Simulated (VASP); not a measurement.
# ZrPbO3 (P4/mmm) in VASP: notebook, part 2 of 2

VASP 6.6.1. The steps go on from the part before.

### 4 Single point, r2SCAN (strain +0.000 along x and y, +0.030 along z, atoms carried along)

POSCAR reads:

```
ZrPbO3
1.0
    4.2089330000      0.0000000000      0.0000000000
    0.0000000000      4.2089330000      0.0000000000
    0.0000000000      0.0000000000      4.3352009900
Zr Pb O
1 1 3
Direct
    0.0000000000      0.0000000000      0.0000000000
    0.5000000000      0.5000000000      0.5000000000
    0.5000000000      0.0000000000      0.0000000000
    0.0000000000      0.0000000000      0.5000000000
    0.0000000000      0.5000000000      0.0000000000
```

INCAR.step1 reads:

```
PREC = Accurate
ENCUT = 520
ISMEAR = 0
SIGMA = 0.05
LREAL = F
LASPH = T
NELM = 100
NBANDS = 30
GGA = PE
ALGO = Normal
EDIFF = 1E-4
LWAVE = T
LCHARG = F
```

INCAR.step2 reads:

```
PREC = Accurate
ENCUT = 520
EDIFF = 1E-7
ISMEAR = 0
SIGMA = 0.05
LREAL = F
LASPH = T
NELM = 100
ALGO = Normal
ISIF = 2
LWAVE = F
LCHARG = F
METAGGA = R2SCAN
LMIXTAU = T
NBANDS = 30
ISTART = 1
```

KPOINTS reads:

```
Automatic mesh
0
Gamma
  6 6 6
```

Potentials or basis: VASP PAW PBE potentials, release 64 (Zr_sv, Pb_d, O).

Command:

```sh
$ cat potpaw_PBE.64/Zr_sv/POTCAR potpaw_PBE.64/Pb_d/POTCAR potpaw_PBE.64/O/POTCAR > POTCAR
$ cp INCAR.step1 INCAR
$ mpirun -np 1 vasp_std > vasp.out
$ cp INCAR.step2 INCAR
$ mpirun -np 1 vasp_std > vasp.out
```

OUTCAR:

```text
PREC = Accurate
   ENCUT = 520
   EDIFF = 1E-7
   ISMEAR = 0
   LREAL = F
   LASPH = T
   NELM = 100
   ISIF = 2
   METAGGA = R2SCAN
   ISTART = 1

 ion  position               nearest neighbor table
   1  0.000  0.000  0.000-   3 2.10   5 2.10   5 2.10   3 2.10   4 2.17   4 2.17   2 3.68   2 3.68
                             2 3.68   2 3.68   2 3.68   2 3.68   2 3.68   2 3.68
   2  0.500  0.500  0.500-   4 2.98   4 2.98   4 2.98   4 2.98   5 3.02   3 3.02   3 3.02   3 3.02
                             5 3.02   5 3.02   5 3.02   3 3.02   1 3.68   1 3.68   1 3.68   1 3.68
   3  0.500  0.000  0.000-   1 2.10   1 2.10   2 3.02   2 3.02   2 3.02   2 3.02
   4  0.000  0.000  0.500-   1 2.17   1 2.17   2 2.98   2 2.98   2 2.98   2 2.98
   5  0.000  0.500  0.000-   1 2.10   1 2.10   2 3.02   2 3.02   2 3.02   2 3.02

  LATTYP: Found a simple tetragonal cell.
 ALAT       =     4.2089330000
 C/A-ratio  =     1.0300000000

  Lattice vectors:

 A1 = (   4.2089330000,   0.0000000000,   0.0000000000)
 A2 = (   0.0000000000,   4.2089330000,   0.0000000000)
 A3 = (   0.0000000000,   0.0000000000,   4.3352009900)

Analysis of symmetry for initial positions (statically):
=====================================================================
 Subroutine PRICEL returns:
 Original cell was already a primitive cell.

 Routine SETGRP: Setting up the symmetry group for a
 simple tetragonal supercell.

 Subroutine GETGRP returns: Found 16 space group operations
 (whereof 16 operations were pure point group operations)
 out of a pool of 16 trial point group operations.

The static configuration has the point symmetry D_4h.

Analysis of symmetry for dynamics (positions and initial velocities):
=====================================================================
 Subroutine PRICEL returns:
 Original cell was already a primitive cell.

[... 133 lines left out ...]
     AMIX_MAG =   1.60;   BMIX_MAG =  1.00
  volume/ion in A,a.u.               =      15.36       103.65
  Fermi-wavevector in a.u.,A,eV,Ry     =   1.359694  2.569450 25.154027  1.848769
  Thomas-Fermi vector in A             =   2.486420
   LORBIT       =      0    0 simple, 1 ext, 2 COOP (PROOUT), +10 PAW based schemes
   METAGGA = R2SCAN    functional components
   LHFCALC =     F    Hartree Fock is set to
   AEXX    =    0.0000 exact exchange contribution
   IVDW    =     0    specifies the selected vdW correction
   LEPSILON=     F    determine dielectric tensor
   LRPA    =     F    only Hartree local field effects (RPA)
 non-spin polarized calculation
 Gauss-broadening in eV      SIGMA  =   0.05
  energy-cutoff  :      520.00
  volume of cell :       76.80
 maximum number of plane-waves:      2082
 NGX is ok and might be reduce to    32
   NGX = 15   NGY = 15   NGZ = 17

 number of electron      43.9999992 magnetization

 Free energy of the ion-electron system (eV)
  ---------------------------------------------------
  ext. energy  EPLUGINS =         0.00000000
  ---------------------------------------------------
  free energy    TOTEN  =      -110.19642682 eV

  energy without entropy =     -110.19642682  energy(sigma->0) =     -110.19642682

 E-fermi :   4.8236     XC(G=0): -11.2221

 val. band max:        4.5816139565   @ k =   0.5000   0.5000   0.0000
 cond. band min:       7.1137669215   @ k =   0.5000   0.0000   0.0000
 fundamental gap:      2.5321529650
 Fermi energy:         4.8236014081

 k-point     1 :       0.0000    0.0000    0.0000
  band No.  band energies     occupation
      1     -44.3243      2.00000
      2     -21.7036      2.00000
      3     -21.7036      2.00000
      4     -21.6807      2.00000
      5     -13.0148      2.00000
      6     -12.6692      2.00000
[... 781 lines left out ...]
     29      12.9753      0.00000
     30      15.6768      0.00000

 [... further k-points ...]

------------------------ aborting loop because EDIFF is reached ----------------------------------------

  FORCE on cell =-STRESS in cart. coord.  units (eV):
  Direction    XX          YY          ZZ          XY          YZ          ZX
  --------------------------------------------------------------------------------------
  -------------------------------------------------------------------------------------
  Total       -3.6694150     -3.6694150     -5.9706550      0.0000000     -0.0000000      0.0000000
  in kB      -76.5515792    -76.5515792   -124.5601998      0.0000000     -0.0000000      0.0000000
  external PRESSURE =     -92.5544527 kB  Pullay stress =       0.0000000 kB

 VOLUME and BASIS-vectors are now :
 -----------------------------------------------------------------------------
  energy-cutoff  :      520.00
  volume of cell :       76.80
      direct lattice vectors                 reciprocal lattice vectors
     4.208933000  0.000000000  0.000000000     0.237589907  0.000000000  0.000000000
     0.000000000  4.208933000  0.000000000     0.000000000  0.237589907  0.000000000
     0.000000000  0.000000000  4.335200990     0.000000000  0.000000000  0.230669813

 POSITION                                       TOTAL-FORCE (eV/Angst)
 -----------------------------------------------------------------------------------
      0.00000      0.00000      0.00000         0.000000      0.000000      0.000000
      2.10447      2.10447      2.16760         0.000000      0.000000      0.000000
      2.10447      0.00000      0.00000         0.000000      0.000000      0.000000
      0.00000      0.00000      2.16760         0.000000      0.000000      0.000000
      0.00000      2.10447      0.00000         0.000000      0.000000      0.000000
 -----------------------------------------------------------------------------------
    total drift:                                0.000000      0.000000     -0.000000

  FREE ENERGIE OF THE ION-ELECTRON SYSTEM (eV)
  ---------------------------------------------------
  free  energy   TOTEN  =      -110.1964268196 eV

  energy  without entropy=     -110.1964268196  energy(sigma->0) =     -110.19642682
```

OSZICAR.step1:

```text
N       E                     dE             d eps       ncg     rms          rms(c)
DAV:   1     0.521082160663E+03    0.52108E+03   -0.22772E+04  2416   0.165E+03
DAV:   2     0.143013609264E+02   -0.50678E+03   -0.47559E+03  2600   0.464E+02
DAV:   3    -0.447185641975E+02   -0.59020E+02   -0.57597E+02  3048   0.163E+02
DAV:   4    -0.478339580090E+02   -0.31154E+01   -0.31076E+01  3862   0.345E+01
DAV:   5    -0.479402879026E+02   -0.10633E+00   -0.10627E+00  3344   0.509E+00    0.266E+01
DAV:   6    -0.394543623215E+02    0.84859E+01   -0.42926E+01  3096   0.403E+01    0.990E+00
DAV:   7    -0.391915223082E+02    0.26284E+00   -0.35712E+00  3248   0.116E+01    0.815E+00
DAV:   8    -0.391324934584E+02    0.59029E-01   -0.74109E-01  3170   0.859E+00    0.366E+00
DAV:   9    -0.391075561261E+02    0.24937E-01   -0.11588E-01  3364   0.251E+00    0.556E-01
DAV:  10    -0.391082327531E+02   -0.67663E-03   -0.10798E-02  3090   0.100E+00    0.534E-01
DAV:  11    -0.391084513905E+02   -0.21864E-03   -0.19059E-03  3558   0.414E-01    0.162E-01
DAV:  12    -0.391083896714E+02    0.61719E-04   -0.42626E-04  2734   0.213E-01
   1 F= -.39108390E+02 E0= -.39108390E+02  d E =-.203997E-25
```

It took 2.2 min on 1 thread of Intel Xeon 6975P-C (Granite Rapids), shared host; peak memory 0.25 GiB.

What came out:

```
Free energy            : -110.1964 eV
Pressure               : -9.3 GPa
Band gap on the k mesh : 2.53 eV, indirect (least direct gap 2.73 eV)
```

Stress tensor (GPa, compression positive):
```
 -7.66   0.00   0.00
  0.00  -7.66   0.00
  0.00   0.00 -12.46
```

Levels at points of the mesh, in eV from the valence-band top:
```tsv
k point	band 20	band 21	band 22	band 23	band 24	band 25
(0.00, 0.00, 0.00)	-0.61	-0.56	-0.56	3.94	3.94	4.01
(0.50, 0.00, 0.00)	-0.63	-0.57	-0.19	2.53	4.00	5.10
(0.50, 0.50, 0.00)	-1.93	-1.10	0.00	4.35	4.61	4.61
(0.00, 0.00, 0.50)	-0.57	-0.57	-0.32	2.69	4.05	5.13
(0.50, 0.00, 0.50)	-1.65	-0.99	-0.06	4.38	4.52	4.59
(0.50, 0.50, 0.50)	-0.10	-0.10	-0.02	5.67	5.67	5.68
```

Caveat: the PAW data sets were made with another functional, which shifts forces and pressure a little; spin-orbit coupling is left out, which as a rule narrows the gap of such compounds by several tenths of an eV. A k mesh can miss the band edges.

### 5 Single point, r2SCAN (strain +0.030 along x and y, -0.030 along z, atoms carried along)

POSCAR, as its differences from that of step 4:

```diff
@@ -2,5 +2,5 @@
 1.0
-    4.2089330000      0.0000000000      0.0000000000
-    0.0000000000      4.2089330000      0.0000000000
-    0.0000000000      0.0000000000      4.3352009900
+    4.3352009900      0.0000000000      0.0000000000
+    0.0000000000      4.3352009900      0.0000000000
+    0.0000000000      0.0000000000      4.0826650100
 Zr Pb O
```

INCAR.step1 reads:

```
PREC     = Accurate       # precision mode
ENCUT    = 520            # plane-wave cutoff, eV
ISMEAR   = 0              # smearing method
SIGMA    = 0.05           # smearing width, eV
LREAL    = False          # projectors in reciprocal space
LASPH    = True           # aspherical terms in the spheres
NELM     = 60             # most SCF steps
NBANDS   = 30             # bands
GGA      = PE             # functional
ALGO     = Normal         # electronic algorithm
EDIFF    = 1E-4           # SCF threshold, eV
LWAVE    = True           # write WAVECAR
LCHARG   = False          # write CHGCAR
```

INCAR.step2 reads:

```
PREC     = Accurate       # precision mode
ENCUT    = 520            # plane-wave cutoff, eV
EDIFF    = 1E-7           # SCF threshold, eV
ISMEAR   = 0              # smearing method
SIGMA    = 0.05           # smearing width, eV
LREAL    = False          # projectors in reciprocal space
LASPH    = True           # aspherical terms in the spheres
NELM     = 60             # most SCF steps
ALGO     = Normal         # electronic algorithm
ISIF     = 2              # what is computed and relaxed
LWAVE    = False          # write WAVECAR
LCHARG   = False          # write CHGCAR
METAGGA  = R2SCAN         # meta-GGA
LMIXTAU  = True         
NBANDS   = 30             # bands
ISTART   = 1
```

KPOINTS is that of step 4.

Command:

```sh
$ cat potpaw_PBE.64/Zr_sv/POTCAR potpaw_PBE.64/Pb_d/POTCAR potpaw_PBE.64/O/POTCAR > POTCAR
$ cp INCAR.step1 INCAR
$ mpirun -np 1 vasp_std > vasp.out
$ cp INCAR.step2 INCAR
$ mpirun -np 1 vasp_std > vasp.out
```

Run time: 2.1 min. Hardware: 1 thread of Intel Xeon 6975P-C (Granite Rapids), shared host; peak memory 0.24 GiB.

It converged, with:

* Free energy: -110.1154 eV
* Pressure: -8.5 GPa
* Band gap on the k mesh: 2.35 eV, indirect (least direct gap 2.44 eV)

Stress tensor (GPa, compression positive):
```
-12.41   0.00   0.00
  0.00 -12.41   0.00
  0.00   0.00  -0.61
```

Levels at points of the mesh, in eV from the valence-band top:
| k point | band 19 | band 20 | band 21 | band 22 | band 23 | band 24 | band 25 | band 26 |
| --- | --- | --- | --- | --- | --- | --- | --- | --- |
| (0.00, 0.00, 0.00) | -0.86 | -0.61 | -0.61 | -0.47 | 3.88 | 4.03 | 4.03 | 6.28 |
| (0.50, 0.00, 0.00) | -1.26 | -0.63 | -0.48 | -0.28 | 2.70 | 4.07 | 5.02 | 5.26 |
| (0.50, 0.50, 0.00) | -1.69 | -1.35 | -0.82 | -0.12 | 4.31 | 4.31 | 4.86 | 5.74 |
| (0.00, 0.00, 0.50) | -1.17 | -0.62 | -0.62 | -0.10 | 2.35 | 3.96 | 5.13 | 5.13 |
| (0.50, 0.00, 0.50) | -1.98 | -1.84 | -1.09 | 0.00 | 4.37 | 4.41 | 4.77 | 5.70 |
| (0.50, 0.50, 0.50) | -3.45 | -0.14 | -0.08 | -0.08 | 5.58 | 5.73 | 5.73 | 6.81 |

Caveat: the PAW data sets were made with another functional, which shifts forces and pressure a little; spin-orbit coupling is left out, which as a rule narrows the gap of such compounds by several tenths of an eV. A k mesh can miss the band edges.

### 6 Overview

```tsv
cell	gap on the mesh (eV)	pressure (GPa)
strain +0.030 along x and y, +0.015 along z, atoms carried along	2.43	-14.5
strain +0.015 along x and y, -0.015 along z, atoms carried along	2.54	-7.3
strain +0.000 along x and y, +0.030 along z, atoms carried along	2.53	-9.3
strain +0.030 along x and y, -0.030 along z, atoms carried along	2.35	-8.5
```

Alike in all rows: task single point; level r2SCAN; potentials or basis VASP PAW PBE potentials, release 64 (Zr_sv, Pb_d, O); no spin polarisation; k mesh 6 × 6 × 6; cutoff (eV) 520; smearing gaussian 0.05 eV.

Caveats: the PAW data sets were made with another functional, which shifts forces and pressure a little; spin-orbit coupling is left out, which as a rule narrows the gap of such compounds by several tenths of an eV.

Absolute energies hang on the potentials; compare differences alone.
